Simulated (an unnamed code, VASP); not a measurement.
# AlAs in two plane-wave programs, part 2 of 2

Aim: how closely do two programs agree when they are given the same cell, functional and k mesh?

VASP 6.6.1 and the unnamed code.

So far. Step 4 (Differences): The walks stopped with 0.00 GPa left in the unnamed code and 0.00 GPa in VASP; each walk ends within a tolerance, so the volume difference is uncertain by about these residues over the bulk modulus, most in soft cells.

### 6. VASP: band structure, HSE06

Level of this step: HSE06; plane waves and PAW (As, Al) (VASP).

The same cell, functional, mesh and smearing now go to VASP, with its own data sets and cutoff.

File INCAR:

```
SYSTEM = AlAs
PREC = Accurate
ENCUT = 350
EDIFF = 1E-06
NELM = 100
ISMEAR = 0
SIGMA = 0.03
LREAL = .FALSE.
ALGO = Normal
LHFCALC = .TRUE.
AEXX = 0.25
GGA = PE
HFSCREEN = 0.2
LASPH = .TRUE.
NBANDS = 10
PRECFOCK = Fast
LORBIT = 11
LWAVE = .FALSE.
LCHARG = .FALSE.
KPAR = 4
```

File POSCAR:

```
AlAs
1.0
    0.0000000000      2.8304000000      2.8304000000
    2.8304000000      0.0000000000      2.8304000000
    2.8304000000      2.8304000000      0.0000000000
As Al
1 1
Direct
    0.7500000000      0.7500000000      0.7500000000
    0.0000000000      0.0000000000      0.0000000000
```

File KPOINTS:

```
Automatic mesh
0
Gamma
5 5 5
0 0 0
```

File KPOINTS_OPT:

```
Line mode
10
Line-mode
Reciprocal
  0.00000000   0.00000000   0.00000000 GAMMA
  0.50000000   0.00000000   0.50000000 X

  0.50000000   0.00000000   0.50000000 X
  0.50000000   0.25000000   0.75000000 W

  0.50000000   0.25000000   0.75000000 W
  0.37500000   0.37500000   0.75000000 K

  0.37500000   0.37500000   0.75000000 K
  0.00000000   0.00000000   0.00000000 GAMMA

  0.00000000   0.00000000   0.00000000 GAMMA
  0.50000000   0.50000000   0.50000000 L

  0.50000000   0.50000000   0.50000000 L
  0.62500000   0.25000000   0.62500000 U

  0.62500000   0.25000000   0.62500000 U
  0.50000000   0.25000000   0.75000000 W

  0.50000000   0.25000000   0.75000000 W
  0.50000000   0.50000000   0.50000000 L

  0.50000000   0.50000000   0.50000000 L
  0.37500000   0.37500000   0.75000000 K

  0.62500000   0.25000000   0.62500000 U
  0.50000000   0.00000000   0.50000000 X
```

Potentials, in the order of the species: As and Al (PBE family, release 64).

Command:

```
$ mpirun -np 4 vasp_std
```

Numbers of over 12 decimals in the logs are rounded to 6 here.

The program printed:

```text
[banner, memory and clock lines left out]
running    4 mpi-ranks, on    1 nodes
[...]
LDA part: xc-table for (Slater+PW92), standard interpolation
 found WAVECAR, reading the header
 POSCAR, INCAR and KPOINTS ok, starting setup
[...]
reading WAVECAR
 the WAVECAR file was read successfully
 initial charge from wavefunction
 entering main loop
       N       E                     dE             d eps       ncg     rms          rms(c)
DAV:   1    -0.109693117302E+02   -0.10969E+02   -0.11457E+00   276   0.578E+00    0.959E+00
DAV:   3    -0.109733958003E+02    0.16042E-02   -0.63714E-04   218   0.159E-01    0.371E+00
DAV:   4    -0.109727917054E+02    0.60409E-03   -0.17626E-04   208   0.767E-02    0.216E+00
DAV:   5    -0.109725821650E+02    0.20954E-03   -0.65189E-05   214   0.462E-02    0.123E+00
DAV:   6    -0.109725108026E+02    0.71362E-04   -0.22733E-05   224   0.281E-02    0.701E-01
DAV:   7    -0.109724879861E+02    0.22816E-04   -0.77784E-06   220   0.168E-02    0.396E-01
DAV:   8    -0.109724812760E+02    0.67101E-05   -0.28092E-06   218   0.103E-02    0.224E-01
DAV:   9    -0.109724798910E+02    0.13850E-05   -0.99000E-07   180   0.635E-03    0.128E-01
DAV:  10    -0.109724796166E+02    0.27444E-06   -0.42857E-07   110   0.438E-03
   1 F= -.10972480E+02 E0= -.10972480E+02  d E =-.107192E-20
 Start KPOINTS_OPT (optional k-point list driver)
k-point batch [1-10\100]
       N       E                     dE             ncg
DAV:   1     0.157467098530E+03   -0.10981E+04      200
DAV:   2    -0.685473180407E+02   -0.22601E+03      270
DAV:   3    -0.848617364990E+02   -0.16314E+02      264
DAV:   4    -0.850107052001E+02   -0.14897E+00      248
DAV:   5    -0.850123101288E+02   -0.16049E-02      252
DAV:   6    -0.850123557774E+02   -0.45649E-04      252
DAV:   7    -0.850123577235E+02   -0.19461E-05      240
DAV:   8    -0.850123577966E+02   -0.73086E-07      180
[...]
k-point batch [91-100\100]
       N       E                     dE             ncg
DAV:   1     0.390604951855E+02   -0.23090E+04      200
DAV:   2    -0.154135526670E+03   -0.19320E+03      238
DAV:   3    -0.164870875273E+03   -0.10735E+02      292
DAV:   4    -0.164981781368E+03   -0.11091E+00      254
DAV:   5    -0.164982840416E+03   -0.10590E-02      282
DAV:   6    -0.164982867954E+03   -0.27538E-04      288
DAV:   7    -0.164982868453E+03   -0.49944E-06      272
```

From OUTCAR (step 6):

```text
 POSITION                                       TOTAL-FORCE (eV/Angst)
 -----------------------------------------------------------------------------------
      4.24560      4.24560      4.24560        -0.000000     -0.000000     -0.000000
      0.00000      0.00000      0.00000         0.000000      0.000000      0.000000
 -----------------------------------------------------------------------------------
    total drift:                                0.000000      0.000002      0.000001

  FREE ENERGIE OF THE ION-ELECTRON SYSTEM (eV)
  ---------------------------------------------------
  free  energy   TOTEN  =       -10.9724796166 eV

  energy  without entropy=      -10.9724796166  energy(sigma->0) =      -10.97247962

[... 3 further parts left out ...]
[key lines of the parts left out:]
E-fermi :   3.6141
```

### 7. Differences

What differs besides the data sets and the points named for the pairs above, as far as they apply: exact exchange at q = 0 is treated differently, which shows on coarse meshes; VASP keeps PBE cores, the unnamed code makes them for the functional; the cutoff is 420 eV in the unnamed code and 350 eV in VASP; VASP takes a coarser grid for exact exchange (PRECFOCK = Fast). Total energies have different zeros and are not compared.

The two programs side by side:

```csv
quantity,unnamed code,VASP,difference
gap over the path points (eV),2.098,2.107,-0.010
```

Levels at points of the path, from each program's valence-band top (eV; 3 filled, then empty):

```csv
k (reciprocal lattice),unnamed code,VASP
0.000 0.000 0.000,0.00 0.00 0.00 2.98 5.18 5.18,0.00 0.00 0.00 2.96 5.17 5.17
0.500 0.000 0.500,-5.96 -2.38 -2.38 2.10 3.01 11.66,-5.98 -2.38 -2.38 2.11 3.01 11.68
0.500 0.222 0.722,-5.59 -3.42 -3.03 4.89 6.14 7.00,-5.61 -3.42 -3.03 4.90 6.14 7.00
0.403 0.347 0.750,-5.66 -3.69 -2.10 3.17 5.88 8.68,-5.68 -3.69 -2.10 3.17 5.88 8.68
0.125 0.125 0.250,-2.59 -1.12 -0.18 4.38 5.30 5.62,-2.60 -1.12 -0.18 4.36 5.30 5.61
0.278 0.278 0.278,-4.09 -0.59 -0.59 3.38 5.84 5.84,-4.10 -0.59 -0.59 3.36 5.83 5.83
0.556 0.389 0.556,-5.89 -2.41 -1.28 3.83 5.65 6.58,-5.91 -2.41 -1.28 3.83 5.64 6.59
0.583 0.250 0.667,-5.65 -3.66 -2.24 3.41 5.91 8.31,-5.67 -3.66 -2.24 3.42 5.91 8.31
0.500 0.306 0.694,-5.57 -3.58 -2.55 4.89 5.87 7.28,-5.59 -3.58 -2.55 4.90 5.87 7.27
0.486 0.486 0.528,-6.10 -1.04 -0.93 3.10 5.50 5.63,-6.11 -1.05 -0.93 3.08 5.50 5.64
```

Among the levels compared (up to four filled and three empty ones at each point), filled levels agree within 24 meV and empty ones within 23 meV.

### 8. What came out

```yaml
difference_in_volume_relaxation_of_cell_and_atoms_lda: -0.45 %
difference_in_gap_over_the_path_points_band_structure_hse06: -0.0097 eV
```

In words: The difference in volume is -0.45 % (relaxation of cell and atoms, LDA), within the 1.2 % picked in this series as the mark of a large difference, as far as the stopping tolerances let one tell. How closely two codes agree says nothing of how well the functional describes the real material.

[Lines on the potential files, build, host, timing and source positions are cut from VASP's logs without a mark.]

[Logs are printed without paths, hosts, clocks, repeated set-up lines and the standing remarks that a program may print on its own settings, such as how far it seeks lower states.]

[Hosts, paths, dates, database ids (printed as entryN), source tags and the programs' standing remarks are cut or masked in the printed files.]
